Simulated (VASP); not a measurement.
# CuTe (Pmmn) in VASP: further runs

Runs on CuTe. Level: PBE. Tasks: single point.

All numbers are computed with VASP 6.6.1; they aren't measurements. Logs are shortened: lines on timing, memory, paths and dates and some standing lists are left out, and cuts for length are marked.

## 1. The crystal as given

Symmetry: Pmmn, No. 59, orthorhombic system. The conventional cell has a = 3.320 Å, b = 3.987 Å, c = 7.703 Å, α = 90.00°, β = 90.00°, γ = 90.00°. Cu (site symmetry mm2) is surrounded by 4 Te at 2.61 to 2.72 Å and 4 Cu at 2.64 Å. Te (site symmetry mm2) has 4 Cu at 2.61 to 2.72 Å as nearest neighbours.

The cell comes from a database or a generator and needn't be the stable form of this composition.

## 2. Single point, PBE

The input, INCAR:

```
  PREC = Accurate
  ENCUT = 520
  EDIFF = 1E-7
  ISMEAR = 0
  SIGMA = 0.1
  LREAL = F
  LASPH = T
  NELM = 100
  ALGO = Fast
  ISIF = 2
  LWAVE = F
  LCHARG = F
  GGA = PE
  NBANDS = 25
```

The input, KPOINTS:

```
Automatic mesh
0
Gamma
  14 12 6
```

The input, POSCAR:

```
CuTe
1.0
    3.3204029163      0.0000000000      0.0000000000
    0.0000000000      3.9866274857      0.0000000000
    0.0000000000      0.0000000000      7.7029021077
Cu Te
2 2
Direct
    0.0000000000      0.5000000000      0.4696111577
    0.5000000000      0.0000000000      0.5303888423
    0.0000000000      0.0000000000      0.2510444357
    0.5000000000      0.5000000000      0.7489555643
```

Potentials or basis: VASP PAW PBE potentials, release 64 (Cu, Te).

On the command line:

```console
$ cat potpaw_PBE.64/Cu/POTCAR potpaw_PBE.64/Te/POTCAR > POTCAR
$ mpirun -np 1 vasp_std > vasp.out
```

OUTCAR:

```text
PREC = Accurate
   ENCUT = 520
   EDIFF = 1E-7
   ISMEAR = 0
   LREAL = F
   LASPH = T
   NELM = 100
   ISIF = 2
   GGA = PE

 ion  position               nearest neighbor table
   1  0.000  0.500  0.470-   3 2.61   3 2.61   2 2.64   2 2.64   2 2.64   2 2.64   4 2.72   4 2.72

   2  0.500  0.000  0.530-   4 2.61   4 2.61   1 2.64   1 2.64   1 2.64   1 2.64   3 2.72   3 2.72

   3  0.000  0.000  0.251-   1 2.61   1 2.61   2 2.72   2 2.72
   4  0.500  0.500  0.749-   2 2.61   2 2.61   1 2.72   1 2.72

  LATTYP: Found a simple orthorhombic cell.
 ALAT       =     3.3204029163
 B/A-ratio  =     1.2006457006
 C/A-ratio  =     2.3198696971

  Lattice vectors:

 A1 = (   3.3204029163,   0.0000000000,   0.0000000000)
 A2 = (   0.0000000000,   3.9866274857,   0.0000000000)
 A3 = (   0.0000000000,   0.0000000000,   7.7029021077)

Analysis of symmetry for initial positions (statically):
=====================================================================
 Subroutine PRICEL returns:
 Original cell was already a primitive cell.

 Routine SETGRP: Setting up the symmetry group for a
 simple orthorhombic supercell.

 Subroutine GETGRP returns: Found  8 space group operations
 (whereof  4 operations were pure point group operations)
 out of a pool of  8 trial point group operations.

The static configuration has the point symmetry C_2v.
 The point group associated with its full space group is D_2h.

Analysis of symmetry for dynamics (positions and initial velocities):
=====================================================================
 Subroutine PRICEL returns:
 Original cell was already a primitive cell.

 Routine SETGRP: Setting up the symmetry group for a
 simple orthorhombic supercell.

 Subroutine GETGRP returns: Found  8 space group operations
 (whereof  4 operations were pure point group operations)
 out of a pool of  8 trial point group operations.

The dynamic configuration has the point symmetry C_2v.
 The point group associated with its full space group is D_2h.

 Subroutine INISYM returns: Found  8 space group operations
 (whereof  4 operations are pure point group operations),
 and found     1 'primitive' translations

----------------------------------------------------------------------------------------

                                     Primitive cell

  volume of cell :     101.9649

  direct lattice vectors                    reciprocal lattice vectors
     3.320402916  0.000000000  0.000000000     0.301168269  0.000000000  0.000000000
     0.000000000  3.986627486  0.000000000     0.000000000  0.250838586  0.000000000
     0.000000000  0.000000000  7.702902108     0.000000000  0.000000000  0.129821201

  length of vectors
     3.320402916  3.986627486  7.702902108     0.301168269  0.250838586  0.129821201

  position of ions in fractional coordinates (direct lattice)
     0.000000000  0.500000000  0.469611158
     0.500000000  0.000000000  0.530388842
     0.000000000  0.000000000  0.251044436
     0.500000000  0.500000000  0.748955564

  ion indices of the primitive-cell ions
   primitive index   ion index
                 1           1
                 2           2
                 3           3
                 4           4

----------------------------------------------------------------------------------------

 KPOINTS: Automatic mesh

Automatic generation of k-mesh.
 Grid dimensions read from file:
 generate k-points for:   14   12    6

 Generating k-lattice:

  Cartesian coordinates                     Fractional coordinates (reciprocal lattice)
     0.021512019  0.000000000  0.000000000     0.071428571  0.000000000  0.000000000
     0.000000000  0.020903215  0.000000000     0.000000000  0.083333333  0.000000000
     0.000000000  0.000000000  0.021636867     0.000000000  0.000000000  0.166666667

  Length of vectors
     0.021512019  0.020903215  0.021636867

  Shift w.r.t. Gamma in fractional coordinates (k-lattice)
     0.000000000  0.000000000  0.000000000

 Subroutine IBZKPT returns following result:
 ===========================================

 Found    224 irreducible k-points:

 Following reciprocal coordinates:
            Coordinates               Weight
  0.000000  0.000000  0.000000      1.000000
  0.071429  0.000000  0.000000      2.000000
  0.142857  0.000000  0.000000      2.000000
  0.214286  0.000000  0.000000      2.000000
  0.285714  0.000000  0.000000      2.000000
  0.357143  0.000000  0.000000      2.000000
[... 16 lines left out ...]
  0.428571  0.166667  0.000000      4.000000
  0.500000  0.166667  0.000000      2.000000
 [... further k-points ...]
   k-points           NKPTS =    224   k-points in BZ     NKDIM =    224   number of bands    NBANDS=     25
   number of dos      NEDOS =    301   number of ions     NIONS =      4
   total plane-waves  NPLWV =  50400
   dimension x,y,z NGX =    28 NGY =   30 NGZ =   60
   dimension x,y,z NGXF=    56 NGYF=   60 NGZF=  120
   ions per type =               2   2
   NGX,Y,Z   is equivalent  to a cutoff of  14.02, 12.51, 12.95 a.u.
   NGXF,Y,Z  is equivalent  to a cutoff of  28.04, 25.02, 25.90 a.u.
 SYSTEM =  unknown system
   PREC   = accura    normal or accurate (medium, high low for compatibility)
   ISTART =      0    job   : 0-new  1-cont  2-samecut
   ICHARG =      2    charge: 1-file 2-atom 10-const
   ISPIN  =      1    spin polarized calculation?
   LNONCOLLINEAR =      F non collinear calculations
   LSORBIT =      F    spin-orbit coupling
   LASPH  =      T    aspherical Exc in radial PAW
   ENCUT  =  520.0 eV  38.22 Ry    6.18 a.u.   6.17  7.41 14.32*2*pi/ulx,y,z
   NELM   =    100;   NELMIN=  2; NELMDL= -5     # of ELM steps
   EDIFF  = 0.1E-06   stopping-criterion for ELM
   LREAL  =      F    real-space projection
   EDIFFG = 0.1E-05   stopping-criterion for IOM
   NSW    =      0    number of steps for IOM
   IBRION =     -1    ionic relax: 0-MD 1-quasi-New 2-CG
   NFREE  =      0    steps in history (QN), initial steepest desc. (CG)
   ISIF   =      2    stress and relaxation
   ISYM   =      2    0-nonsym 1-usesym 2-fastsym
   POTIM  = 0.5000    time-step for ionic-motion
   TEBEG  =    0.0;   TEEND  =   0.0 temperature during run
   PSTRESS=    0.0 pullay stress
   NELECT =      34.0000    total number of electrons
   NUPDOWN=      -1.0000    fix difference up-down
   EMIN   =  10.00;   EMAX   =-10.00  energy-range for DOS
   EFERMI =   0.00;   METHOD = LEGACY
   ISMEAR =     0;   SIGMA  =   0.10  broadening in eV -4-tet -1-fermi 0-gaus
   EFERMI_NEDOS =   21; number of points for ismear=-14 and -15
   IALGO  =     68    algorithm
   IMIX   =      4    mixing-type and parameters
     AMIX     =   0.40;   BMIX     =  1.00
     AMIX_MAG =   1.60;   BMIX_MAG =  1.00
  volume/ion in A,a.u.               =      25.49       172.02
  Fermi-wavevector in a.u.,A,eV,Ry     =   1.135231  2.145275 17.534497  1.288749
  Thomas-Fermi vector in A             =   2.271935
   LORBIT       =      0    0 simple, 1 ext, 2 COOP (PROOUT), +10 PAW based schemes
   GGA     = PE    functional components
   LHFCALC =     F    Hartree Fock is set to
   AEXX    =    0.0000 exact exchange contribution
   IVDW    =     0    specifies the selected vdW correction
   LEPSILON=     F    determine dielectric tensor
   LRPA    =     F    only Hartree local field effects (RPA)
 non-spin polarized calculation
 RMM-DIIS sequential band-by-band and
 Gauss-broadening in eV      SIGMA  =   0.10
  energy-cutoff  :      520.00
  volume of cell :      101.96
 maximum number of plane-waves:      2792
 NGX is ok and might be reduce to    28
   NGX = 13   NGY = 15   NGZ = 29

 number of electron      34.0000030 magnetization

 Free energy of the ion-electron system (eV)
  ---------------------------------------------------
  ext. energy  EPLUGINS =         0.00000000
  ---------------------------------------------------
  free energy    TOTEN  =       -14.03067996 eV

  energy without entropy =      -14.02241528  energy(sigma->0) =      -14.02654762

 E-fermi :   5.0327     XC(G=0):  -9.3179

 val. band max:        5.0315202388   @ k =   0.2143   0.1667   0.3333
 cond. band min:       5.0335940753   @ k =   0.0714   0.0833   0.5000
 fundamental gap:      0.0020738365
 Fermi energy:         5.0326909831

 k-point     1 :       0.0000    0.0000    0.0000
  band No.  band energies     occupation
      1      -7.5423      2.00000
      2      -6.7851      2.00000
      3      -0.9198      2.00000
      4       0.8740      2.00000
      5       1.1045      2.00000
      6       1.6590      2.00000
[... 17 lines left out ...]
     24      12.5525      0.00000
     25      13.1030      0.00000

 k-point     2 :       0.0714    0.0000    0.0000
  band No.  band energies     occupation
      1      -7.4856      2.00000
      2      -6.7361      2.00000
      3      -0.8590      2.00000
      4       0.8906      2.00000
      5       1.1254      2.00000
      6       1.6649      2.00000
[... 17 lines left out ...]
     24      12.4973      0.00000
     25      13.0919      0.00000

 k-point     3 :       0.1429    0.0000    0.0000
  band No.  band energies     occupation
      1      -7.3183      2.00000
      2      -6.5934      2.00000
      3      -0.6800      2.00000
      4       0.9327      2.00000
      5       1.1858      2.00000
      6       1.6837      2.00000
[... 552 lines left out ...]
 k-point    23 :       0.4286    0.1667    0.0000
  band No.  band energies     occupation
      1      -5.8177      2.00000
      2      -5.5745      2.00000
      3      -0.0682      2.00000
      4       0.0192      2.00000
      5       0.8814      2.00000
      6       1.2458      2.00000
[... 17 lines left out ...]
     24      11.8845      0.00000
     25      12.2897      0.00000

 k-point    24 :       0.5000    0.1667    0.0000
  band No.  band energies     occupation
      1      -5.5905      2.00000
      2      -5.5905      2.00000
      3      -0.2131      2.00000
      4      -0.2131      2.00000
      5       1.1121      2.00000
      6       1.1121      2.00000
[... 17 lines left out ...]
     24      11.8401      0.00000
     25      12.8382      0.00000

 [... further k-points ...]

------------------------ aborting loop because EDIFF is reached ----------------------------------------

  FORCE on cell =-STRESS in cart. coord.  units (eV):
  Direction    XX          YY          ZZ          XY          YZ          ZX
  --------------------------------------------------------------------------------------
  -------------------------------------------------------------------------------------
  Total        0.0043937      0.1137393      0.1523976      0.0000000      0.0000000      0.0000000
  in kB        0.0690382      1.7871887      2.3946263      0.0000000      0.0000000      0.0000000
  external PRESSURE =       1.4169511 kB  Pullay stress =       0.0000000 kB

 VOLUME and BASIS-vectors are now :
 -----------------------------------------------------------------------------
  energy-cutoff  :      520.00
  volume of cell :      101.96
      direct lattice vectors                 reciprocal lattice vectors
     3.320402916  0.000000000  0.000000000     0.301168269  0.000000000  0.000000000
     0.000000000  3.986627486  0.000000000     0.000000000  0.250838586  0.000000000
     0.000000000  0.000000000  7.702902108     0.000000000  0.000000000  0.129821201

 POSITION                                       TOTAL-FORCE (eV/Angst)
 -----------------------------------------------------------------------------------
      0.00000      1.99331      3.61737         0.000000      0.000000     -0.003935
      1.66020      0.00000      4.08553         0.000000      0.000000      0.003935
      0.00000      0.00000      1.93377         0.000000      0.000000     -0.037294
      1.66020      1.99331      5.76913         0.000000      0.000000      0.037294
 -----------------------------------------------------------------------------------
    total drift:                                0.000000     -0.000000     -0.000000

  FREE ENERGIE OF THE ION-ELECTRON SYSTEM (eV)
  ---------------------------------------------------
  free  energy   TOTEN  =       -14.0306799605 eV

  energy  without entropy=      -14.0224152798  energy(sigma->0) =      -14.02654762
```

Wall time 7.5 min (1 thread of AMD EPYC 9R45 (Zen 5), shared host); peak memory 0.56 GiB.

What came out:

- Free energy: -14.0307 eV
- Pressure: 0.1 GPa
- Largest force: 0.037 eV/Å
- Band gap on the k mesh: none (metal or under the smearing width)

Forces in eV/Å, atoms in the order of the input:
```
Cu   0.000  0.000 -0.004
Cu   0.000  0.000  0.004
Te   0.000  0.000 -0.037
Te   0.000  0.000  0.037
```

Caveat: this functional lacks dispersion, which binds the layers, so the pressure and a relaxed spacing across them are unreliable. Spin-orbit coupling is left out, which matters for the levels of Te.

## 3. Single point, PBE

This run uses another cell than the first one, of 23.67 Å³/atom, 0.928 times its volume.

The input, INCAR:

```
PREC     = Accurate       # precision mode
ENCUT    = 520            # plane-wave cutoff, eV
EDIFF    = 1E-6           # SCF threshold, eV
ISMEAR   = 0              # smearing method
SIGMA    = 0.1            # smearing width, eV
LREAL    = False          # projectors in reciprocal space
LASPH    = True           # aspherical terms in the spheres
NELM     = 100            # most SCF steps
ALGO     = Normal         # electronic algorithm
ISIF     = 2              # what is computed and relaxed
LWAVE    = False          # write WAVECAR
LCHARG   = False          # write CHGCAR
GGA      = PE             # functional
NBANDS   = 25             # bands
```

The input, KPOINTS:

```
regular mesh
0
Gamma
  6 4 4
```

The input, POSCAR:

```
CuTe
1.0
    3.2388858800      0.0000000000      0.0000000000
    0.0000000000      3.9969213000      0.0000000000
    0.0000000000      0.0000000000      7.3130278600
Cu Te
2 2
Direct
    0.0000000000      0.5000000000      0.4645856000
    0.5000000000      0.0000000000      0.5354144000
    0.0000000000      0.0000000000      0.2382306800
    0.5000000000      0.5000000000      0.7617693500
```

Potentials or basis: VASP PAW PBE potentials, release 64 (Cu, Te).

On the command line:

```console
$ cat potpaw_PBE.64/Cu/POTCAR potpaw_PBE.64/Te/POTCAR > POTCAR
$ mpirun -np 1 vasp_std > vasp.out
```

It took 41 s on 1 thread of Intel Xeon 6975P-C (Granite Rapids), shared host; peak memory 0.23 GiB.

It converged, with:

```yaml
Free_energy: -13.9643 eV
Pressure: 1.1 GPa
Largest_force: 0.044 eV/Å
Band_gap_on_the_k_mesh: none (metal or under the smearing width)
```

Forces in eV/Å, atoms in the order of the input:
```
Cu   0.000  0.000 -0.010
Cu   0.000  0.000  0.010
Te   0.000  0.000 -0.044
Te   0.000  0.000  0.044
```

Stress tensor (GPa, compression positive):
```
2.46 0.00 0.00
0.00 0.65 0.00
0.00 0.00 0.33
```

Levels at points of the mesh, in eV from the Fermi level:
```csv
k point,band 14,band 15,band 16,band 17,band 18,band 19,band 20,band 21
"(0.00, 0.00, 0.00)",-1.93,-1.24,0.19,1.17,1.72,2.54,2.78,4.11
"(0.50, 0.00, 0.00)",-2.53,-1.49,-1.49,0.45,0.45,3.05,3.05,5.21
"(0.00, 0.50, 0.00)",-2.59,-2.22,-2.22,2.35,2.35,3.80,3.80,5.70
"(0.50, 0.50, 0.00)",-2.34,-1.91,-1.91,-1.77,-1.77,2.39,2.39,2.54
"(0.00, 0.00, 0.50)",-2.01,-1.93,-0.19,1.34,2.28,2.82,3.20,4.77
"(0.50, 0.00, 0.50)",-2.48,-0.95,-0.95,0.46,0.46,1.61,1.61,5.39
"(0.00, 0.50, 0.50)",-2.59,-1.83,-1.83,1.73,1.73,2.36,2.36,7.65
"(0.50, 0.50, 0.50)",-2.40,-2.07,-2.07,-1.61,-1.61,3.33,3.33,3.48
```

Caveat: the k mesh is coarse (spacing up to 0.39 Å⁻¹), so the values aren't converged; this functional lacks dispersion, which binds the layers, so the pressure and a relaxed spacing across them are unreliable.
